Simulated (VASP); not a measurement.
# Nb (Fm-3m) in VASP: settings compared

One crystal, Nb, is run at these levels: PBE+D3(BJ)+U, LDA; tasks: single point, relaxation of cell and atoms, phonons.

Program: VASP 6.6.1. These are calculated values, not measurements. Logs are shortened: lines on timing, memory, paths and dates and some standing lists are left out, and cuts for length are marked.

## (1) The crystal as given

The structure is cubic, space group Fm-3m (No. 225). Conventional cell: a = 4.251 Å, b = 4.251 Å, c = 4.251 Å, α = 90.00°, β = 90.00°, γ = 90.00°. Nb (site symmetry m-3m) is surrounded by 12 Nb at 3.01 Å.

This isn't the form of Nb at room conditions, which is bcc.

## (2) Single point, PBE+D3(BJ)+U, non-collinear spin, zero start, spin-orbit coupling

Input file INCAR:

```
SYSTEM = Nb
ALGO = Normal ; EDIFF = 1E-6
ENCUT = 520 ; GGA = PE
GGA_COMPAT = .FALSE. ; ISIF = 2
ISMEAR = 0 ; IVDW = 12
LASPH = .TRUE. ; LCHARG = .FALSE.
LDAU = .TRUE. ; LDAUJ = 0
LDAUL = 2 ; LDAUPRINT = 1
LDAUTYPE = 2 ; LDAUU = 8
LMAXMIX = 4 ; LORBIT = 11
LORBMOM = .TRUE. ; LREAL = .FALSE.
LSORBIT = .TRUE. ; LWAVE = .FALSE.
MAGMOM = 0 0 0 ; NBANDS = 24
NELM = 150 ; PREC = Accurate
SIGMA = 0.05
```

Input file KPOINTS:

```
k-points
0
G
  8 8 8
  0 0 0
```

Input file POSCAR:

```
Nb
1.0
    0.0000000000      2.1253670275      2.1253670275
    2.1253670275      0.0000000000      2.1253670275
    2.1253670275      2.1253670275      0.0000000000
Nb
1
Direct
    0.0000000000      0.0000000000      0.0000000000
```

Potentials or basis: VASP PAW PBE potentials, release 64 (Nb_sv).

The run is started by

```
$ cat potpaw_PBE.64/Nb_sv/POTCAR > POTCAR
$ mpirun -np 1 vasp_ncl > vasp.out
```

OUTCAR:

```text
SYSTEM = Nb
   EDIFF = 1E-6
   ENCUT = 520
   GGA = PE
   ISIF = 2
   ISMEAR = 0
   IVDW = 12
   LASPH = .TRUE.
   LORBIT = 11
   LREAL = .FALSE.
   LSORBIT = .TRUE.
   NELM = 150
   PREC = Accurate
 IVDW          = 12

 ion  position               nearest neighbor table
   1  0.000  0.000  0.000-

  LATTYP: Found a face centered cubic cell.
 ALAT       =     4.2507340550

  Lattice vectors:

 A1 = (   0.0000000000,   2.1253670275,   2.1253670275)
 A2 = (   2.1253670275,   0.0000000000,   2.1253670275)
 A3 = (   2.1253670275,   2.1253670275,   0.0000000000)

Analysis of symmetry for initial positions (statically):
=====================================================================
 Subroutine PRICEL returns:
 Original cell was already a primitive cell.

 Routine SETGRP: Setting up the symmetry group for a
 face centered cubic supercell.

 Subroutine GETGRP returns: Found 48 space group operations
 (whereof 48 operations were pure point group operations)
 out of a pool of 48 trial point group operations.

The static configuration has the point symmetry O_h .

Analysis of symmetry for dynamics (positions and initial velocities):
=====================================================================
 Subroutine PRICEL returns:
 Original cell was already a primitive cell.

 Routine SETGRP: Setting up the symmetry group for a
 face centered cubic supercell.

 Subroutine GETGRP returns: Found 48 space group operations
 (whereof 48 operations were pure point group operations)
 out of a pool of 48 trial point group operations.

The dynamic configuration has the point symmetry O_h .

Analysis of structural, dynamic, and magnetic symmetry:
=====================================================================
 Subroutine PRICEL returns:
 Original cell was already a primitive cell.

 Routine SETGRP: Setting up the symmetry group for a
 face centered cubic supercell.

 Subroutine GETGRP returns: Found 48 space group operations
 (whereof 48 operations were pure point group operations)
 out of a pool of 48 trial point group operations.

The overall configuration has the point symmetry O_h .

 Subroutine INISYM returns: Found 48 space group operations
 (whereof 48 operations are pure point group operations),
 and found     1 'primitive' translations

----------------------------------------------------------------------------------------

                                     Primitive cell

  volume of cell :      19.2014

  direct lattice vectors                    reciprocal lattice vectors
     0.000000000  2.125367027  2.125367027    -0.235253485  0.235253485  0.235253485
     2.125367027  0.000000000  2.125367027     0.235253485 -0.235253485  0.235253485
     2.125367027  2.125367027  0.000000000     0.235253485  0.235253485 -0.235253485

  length of vectors
     3.005722875  3.005722875  3.005722875     0.407470989  0.407470989  0.407470989

  position of ions in fractional coordinates (direct lattice)
     0.000000000  0.000000000  0.000000000

  ion indices of the primitive-cell ions
   primitive index   ion index
[... 127 lines left out ...]
 -0.0000 -0.0000  0.1230 -0.0000  0.0000      0.0000  0.0000  0.0000 -0.0000 -0.0000
 -0.0000  0.0000 -0.0000  0.2186 -0.0000      0.0000 -0.0117  0.0000  0.0000  0.0000
  0.0000 -0.0000  0.0000 -0.0000  0.1230     -0.0103 -0.0000  0.0000 -0.0000  0.0000
[... 19 lines left out ...]
  0.2186 -0.0000 -0.0000 -0.0000 -0.0000      0.0000 -0.0000  0.0000  0.0000 -0.0103
 -0.0000  0.2186 -0.0000  0.0000 -0.0000      0.0000  0.0000  0.0000 -0.0117 -0.0000
 -0.0000 -0.0000  0.1230 -0.0000  0.0000     -0.0000 -0.0000  0.0000  0.0000  0.0000
 -0.0000  0.0000 -0.0000  0.2186 -0.0000     -0.0000  0.0117 -0.0000  0.0000 -0.0000
 -0.0000 -0.0000  0.0000 -0.0000  0.1230      0.0103  0.0000 -0.0000  0.0000  0.0000

 occupancies and eigenvectors

  o =  0.1216  v =  0.0313 -0.0069  0.3224 -0.0098 -0.0000  0.0004  0.0555 -0.1296 -0.0265 -0.0169      0.0000  0.0115  0.8657 -0.0073 -0.3299  0.0016 -0.0265 -0.0862 -0.0868  0.0039
  o =  0.1216  v =  0.0005  0.0164  0.0989  0.0858 -0.0000 -0.0104  0.0096  0.9097 -0.0081 -0.2316      0.0000 -0.0638  0.1196  0.0269 -0.0050  0.0220 -0.0081  0.2631 -0.0101 -0.1101
  o =  0.1216  v = -0.0052  0.0029 -0.0334  0.0249  0.0000 -0.0007  0.0010 -0.2498  0.0027 -0.9582      0.0000  0.0660 -0.0189  0.0036  0.0546  0.0909  0.0027  0.0396  0.0041 -0.0071
  o =  0.1216  v =  0.0888  0.0025 -0.1162  0.0045 -0.0000 -0.0001 -0.0696  0.0263  0.0095 -0.0487      0.0000  0.0002 -0.3070  0.0026 -0.9353  0.0046  0.0095  0.0313 -0.0191 -0.0012
  o =  0.1952  v = -0.5774 -0.0000 -0.0000  0.0000 -0.0000 -0.0000 -0.5774  0.0000 -0.0000 -0.0000      0.0000  0.0000 -0.0000 -0.0000 -0.0000 -0.0000  0.0000  0.0000 -0.5774  0.0000
  o =  0.1952  v =  0.0000  0.5773 -0.0000  0.0051 -0.0000 -0.5773  0.0000 -0.0000 -0.0000 -0.0000      0.0000  0.0051  0.0000 -0.5773  0.0000 -0.0051 -0.0000  0.0000 -0.0000  0.0000
  o =  0.2317  v = -0.1319 -0.1634  0.0017 -0.6886 -0.0000 -0.0895 -0.2499  0.0793  0.0106 -0.0588      0.0000  0.2758  0.0519 -0.0739 -0.0188 -0.4128  0.0106  0.0195  0.3818  0.0127
  o =  0.2317  v = -0.3591  0.0640 -0.0028  0.3717 -0.0000  0.0130 -0.3545 -0.0406 -0.0173  0.0355      0.0000 -0.1224  0.0878  0.0510 -0.0511  0.2492 -0.0173 -0.0095  0.7136 -0.0019
  o =  0.2317  v = -0.3020  0.6551 -0.0020 -0.1451 -0.0000  0.5450  0.2592  0.0041 -0.0119 -0.0342      0.0000 -0.0951 -0.0178  0.1101 -0.0430 -0.2402 -0.0119 -0.0629  0.0428 -0.0776
  o =  0.2317  v = -0.6482 -0.3075  0.0021  0.0018 -0.0000 -0.2429  0.6338  0.0045  0.0130  0.0082      0.0000  0.0560 -0.0509 -0.0645 -0.0923  0.0578  0.0130  0.0306  0.0144  0.0346

 number of electron      13.0000000 magnetization      -0.0000000      0.0000000      0.0000000

 Free energy of the ion-electron system (eV)
  ---------------------------------------------------
  ext. energy  EPLUGINS =         0.00000000
  ---------------------------------------------------
  free energy    TOTEN  =        -3.43384945 eV

  energy without entropy =       -3.43295487  energy(sigma->0) =       -3.43340216

 E-fermi :  11.7440     XC(G=0): -12.2743

 val. band max:       11.6498238881   @ k =  -0.3750   0.1250   0.0000
 cond. band min:      11.7919535026   @ k =   0.5000   0.1250   0.0000
 fundamental gap:      0.1421296145
 Fermi energy:        11.7439602079

 k-point     1 :       0.0000    0.0000    0.0000
  band No.  band energies     occupation
      1     -44.9510      1.00000
      2     -44.9510      1.00000
      3     -21.7486      1.00000
      4     -21.7486      1.00000
      5     -19.6003      1.00000
      6     -19.6003      1.00000
[... 637 lines left out ...]
     23      25.0823      0.00000
     24      25.0823      0.00000

 [... further k-points ...]

------------------------ aborting loop because EDIFF is reached ----------------------------------------

 Edisp (eV)   -0.68904

 E8    (eV) :    -0.3345

  FORCE on cell =-STRESS in cart. coord.  units (eV):
  Direction    XX          YY          ZZ          XY          YZ          ZX
  --------------------------------------------------------------------------------------
  -------------------------------------------------------------------------------------
  Total       1.35634     1.35634     1.35634     0.00000     0.00000    -0.00000
  in kB     113.17434   113.17434   113.17434     0.00000     0.00000    -0.00000
  external pressure =      113.17 kB  Pullay stress =        0.00 kB

 VOLUME and BASIS-vectors are now :
 -----------------------------------------------------------------------------
  energy-cutoff  :      520.00
  volume of cell :       19.20
      direct lattice vectors                 reciprocal lattice vectors
     0.000000000  2.125367027  2.125367027    -0.235253485  0.235253485  0.235253485
     2.125367027  0.000000000  2.125367027     0.235253485 -0.235253485  0.235253485
     2.125367027  2.125367027  0.000000000     0.235253485  0.235253485 -0.235253485

 POSITION                                       TOTAL-FORCE (eV/Angst)
 -----------------------------------------------------------------------------------
      0.00000      0.00000      0.00000         0.000000     -0.000000      0.000000
 -----------------------------------------------------------------------------------
    total drift:                                0.000000      0.000000      0.000000

  FREE ENERGIE OF THE ION-ELECTRON SYSTEM (eV)
  ---------------------------------------------------
  free  energy   TOTEN  =        -4.1228862163 eV

  energy  without entropy=       -4.1219916418  energy(sigma->0) =       -4.12243893

 orbital moment (x)

 # of ion     p       d       tot
 ----------------------------------------
  1         0.000  -0.000  -0.000
 ----------------------------------------
            0.000  -0.000  -0.000

 orbital moment (y)

 # of ion     p       d       tot
 ----------------------------------------
  1        -0.000   0.000   0.000
 ----------------------------------------
           -0.000   0.000   0.000

 orbital moment (z)

 # of ion     p       d       tot
 ----------------------------------------
  1         0.000   0.000   0.000
 ----------------------------------------
            0.000   0.000   0.000

 Spin-Orbit-Coupling matrix elements

 Ion:    1  E_soc:     -0.1835805
 l=   1
     0.0000000    -0.0266845    -0.0266845
    -0.0266845     0.0000000    -0.0266845
    -0.0266845    -0.0266845     0.0000000
 l=   2
     0.0000000    -0.0013107     0.0000000    -0.0013107    -0.0026015
    -0.0013107     0.0000000    -0.0019511    -0.0013107    -0.0006504
     0.0000000    -0.0019511     0.0000000    -0.0019511     0.0000000
    -0.0013107    -0.0013107    -0.0019511     0.0000000    -0.0006504
    -0.0026015    -0.0006504     0.0000000    -0.0006504     0.0000000
 l=   3
     0.0000000     0.0000000     0.0000000     0.0000000     0.0000000     0.0000000     0.0000000
     0.0000000     0.0000000     0.0000000     0.0000000     0.0000000     0.0000000     0.0000000
     0.0000000     0.0000000     0.0000000     0.0000000     0.0000000     0.0000000     0.0000000
     0.0000000     0.0000000     0.0000000     0.0000000     0.0000000     0.0000000     0.0000000
     0.0000000     0.0000000     0.0000000     0.0000000     0.0000000     0.0000000     0.0000000
     0.0000000     0.0000000     0.0000000     0.0000000     0.0000000     0.0000000     0.0000000
     0.0000000     0.0000000     0.0000000     0.0000000     0.0000000     0.0000000     0.0000000

 total charge

# of ion       s       p       d       tot
------------------------------------------
    1        2.258   6.070   1.790  10.118

 magnetization (x)

# of ion       s       p       d       tot
------------------------------------------
    1       -0.000   0.000   0.000   0.000

 magnetization (y)

# of ion       s       p       d       tot
------------------------------------------
    1        0.000   0.000   0.000   0.000

 magnetization (z)

# of ion       s       p       d       tot
------------------------------------------
    1        0.000   0.000  -0.000   0.000
```

It took 53 s on 1 thread of Intel Xeon Platinum 8375C at 2.90GHz (Ice Lake), shared host; peak memory 0.21 GiB.

Results:

```yaml
Free_energy: -4.1229 eV
Pressure: 11.3 GPa
Net_moment: 0.00 μB per cell
Valence_electrons_inside_the_program's_atomic_spheres: Nb 10.12
Dispersion_energy_per_atom: -0.689 eV
```

Moments on the atoms (μB; x, y, z):
```
Nb  0.00 0.00 0.00
```

Caveat: the U is typed as a test and isn't derived for this compound.

## (3) Relaxation of cell and atoms, PBE+D3(BJ)+U, non-collinear spin, zero start, spin-orbit coupling

This run uses another cell than the first one, of 18.92 Å³/atom, 0.985 times its volume.

Input file INCAR:

```
ALGO = Normal ; EDIFF = 1E-6
EDIFFG = -0.02 ; ENCUT = 600
GGA = PE ; GGA_COMPAT = F
IBRION = 2 ; ISIF = 3
ISMEAR = 0 ; IVDW = 12
LASPH = T ; LCHARG = F
LDAU = T ; LDAUJ = 0
LDAUL = 2 ; LDAUPRINT = 1
LDAUTYPE = 2 ; LDAUU = 8
LMAXMIX = 4 ; LORBIT = 11
LORBMOM = T ; LREAL = F
LSORBIT = T ; LWAVE = F
MAGMOM = 0 0 0 ; NELM = 150
NSW = 80 ; PREC = Accurate
SIGMA = 0.05
```

Input file KPOINTS:

```
k-points
0
Gamma
  8 8 8
```

Input file POSCAR:

```
Nb
1.0
    0.0000000000      2.1150000000      2.1150000000
    2.1150000000      0.0000000000      2.1150000000
    2.1150000000      2.1150000000      0.0000000000
Nb
1
Direct
    0.0000000000      0.0000000000      0.0000000000
```

Potentials or basis: VASP PAW PBE potentials, release 64 (Nb_sv).

The run is started by

```
$ cat potpaw_PBE.64/Nb_sv/POTCAR > POTCAR
$ mpirun -np 1 vasp_ncl > vasp.out
```

OUTCAR:

```text
EDIFF = 1E-6
   EDIFFG = -0.02
   ENCUT = 600
   GGA = PE
   IBRION = 2
   ISIF = 3
   ISMEAR = 0
   IVDW = 12
   LASPH = T
   LORBIT = 11
   LREAL = F
   LSORBIT = T
   NELM = 150
   NSW = 80
   PREC = Accurate
 IVDW          = 12

 ion  position               nearest neighbor table
   1  0.000  0.000  0.000-

  LATTYP: Found a face centered cubic cell.
 ALAT       =     4.2300000000

  Lattice vectors:

 A1 = (   0.0000000000,   2.1150000000,   2.1150000000)
 A2 = (   2.1150000000,   0.0000000000,   2.1150000000)
 A3 = (   2.1150000000,   2.1150000000,   0.0000000000)

Analysis of symmetry for initial positions (statically):
[... 1558 lines left out ...]
  1         0.000   0.000   0.000
 ----------------------------------------
            0.000   0.000   0.000

 Spin-Orbit-Coupling matrix elements

 Ion:    1  E_soc:     -0.1839665
 l=   1
     0.0000000    -0.0266117    -0.0266117
    -0.0266117     0.0000000    -0.0266117
    -0.0266117    -0.0266117     0.0000000
 l=   2
     0.0000000    -0.0013789     0.0000000    -0.0013789    -0.0026705
    -0.0013789     0.0000000    -0.0020029    -0.0013789    -0.0006676
     0.0000000    -0.0020029     0.0000000    -0.0020029     0.0000000
    -0.0013789    -0.0013789    -0.0020029     0.0000000    -0.0006676
    -0.0026705    -0.0006676     0.0000000    -0.0006676     0.0000000
 l=   3
     0.0000000     0.0000000     0.0000000     0.0000000     0.0000000     0.0000000     0.0000000
     0.0000000     0.0000000     0.0000000     0.0000000     0.0000000     0.0000000     0.0000000
     0.0000000     0.0000000     0.0000000     0.0000000     0.0000000     0.0000000     0.0000000
     0.0000000     0.0000000     0.0000000     0.0000000     0.0000000     0.0000000     0.0000000
     0.0000000     0.0000000     0.0000000     0.0000000     0.0000000     0.0000000     0.0000000
     0.0000000     0.0000000     0.0000000     0.0000000     0.0000000     0.0000000     0.0000000
     0.0000000     0.0000000     0.0000000     0.0000000     0.0000000     0.0000000     0.0000000

 total charge

# of ion       s       p       d       tot
------------------------------------------
    1        2.247   6.061   1.731  10.039

 magnetization (x)

# of ion       s       p       d       tot
------------------------------------------
    1        0.000   0.000  -0.000  -0.000

 magnetization (y)

# of ion       s       p       d       tot
------------------------------------------
    1        0.000   0.000  -0.000  -0.000

 magnetization (z)

# of ion       s       p       d       tot
------------------------------------------
    1        0.000   0.000   0.000   0.000
```

OSZICAR:

```text
N       E                     dE             d eps       ncg     rms          rms(c)
DAV:   1     0.168222591354E+03    0.16822E+03   -0.80557E+03  1168   0.153E+03
DAV:   2     0.615220325938E+01   -0.16207E+03   -0.15848E+03  1532   0.576E+02
DAV:   3    -0.349186105413E+01   -0.96441E+01   -0.94145E+01  2312   0.113E+02
[... 40 lines left out ...]
DAV:   3    -0.352191631614E+01    0.34308E-03   -0.27956E-03  2124   0.580E-01    0.453E-02
DAV:   4    -0.352194602783E+01   -0.29712E-04   -0.18162E-04  1672   0.176E-01    0.195E-02
DAV:   5    -0.352197624784E+01   -0.30220E-04   -0.26075E-05  2136   0.393E-02    0.169E-02
DAV:   6    -0.352199874490E+01   -0.22497E-04   -0.33413E-05  2004   0.346E-02    0.943E-03
DAV:   7    -0.352199971276E+01   -0.96785E-06   -0.78423E-07   856   0.133E-02
   4 F= -.41686905E+01 E0= -.41676705E+01  d E =-.642707E-01  mag=    -0.0000     0.0000    -0.0000
```

CONTCAR:

```text
Nb
   1.00000000000000
    -0.0000000000000000    2.1689114702599559    2.1689114702599559
     2.1689114702599559    0.0000000000000000    2.1689114702599559
     2.1689114702599559    2.1689114702599559   -0.0000000000000000
  Nb
     1
Direct
     0.0000000000000000    0.0000000000000000    0.0000000000000000

  0.00000000E+00  0.00000000E+00  0.00000000E+00
```

It took 3.7 min on 1 thread of Intel Xeon Platinum 8375C at 2.90GHz (Ice Lake), shared host; peak memory 0.21 GiB.

Results:

| Item | Value |
| --- | --- |
| Free energy | -4.1687 eV |
| Relaxed volume | 20.41 Å³/atom |
| Relaxed cell | a = 3.067 Å, b = 3.067 Å, c = 3.067 Å, α = 60.00°, β = 60.00°, γ = 60.00° |
| Space group after relaxing (to 0.05 Å) | Fm-3m (No. 225) |
| Energy gained by relaxing | 64.3 meV/atom |
| Ionic steps | 4 |
| Pressure after relaxing | -0.1 GPa |
| Net moment | 0.00 μB per cell |
| Valence electrons inside the program's atomic spheres | Nb 10.04 |
| Dispersion energy per atom | -0.647 eV |

The path:
```tsv
step	energy change (eV)	largest force (eV/Å)	pressure (GPa)	volume (Å³)
1	0.0000	0.0000	15.03	18.92
2	0.2324	0.0000	-21.86	24.21
3	-0.0641	0.0000	-0.75	20.49
4	-0.0643	0.0000	-0.10	20.41
```

Final structure:
```yaml
crystal:
  lattice:
    - [0.00000, 2.16891, 2.16891]
    - [2.16891, 0.00000, 2.16891]
    - [2.16891, 2.16891, 0.00000]
  atoms:
    - { symbol: Nb, position: [0.00000, 0.00000, 0.00000] }
```

Moments on the atoms (μB; x, y, z):
```
Nb  0.00 0.00 0.00
```

Caveat: the U is typed as a test and isn't derived for this compound.

[end of part 1 of 2]
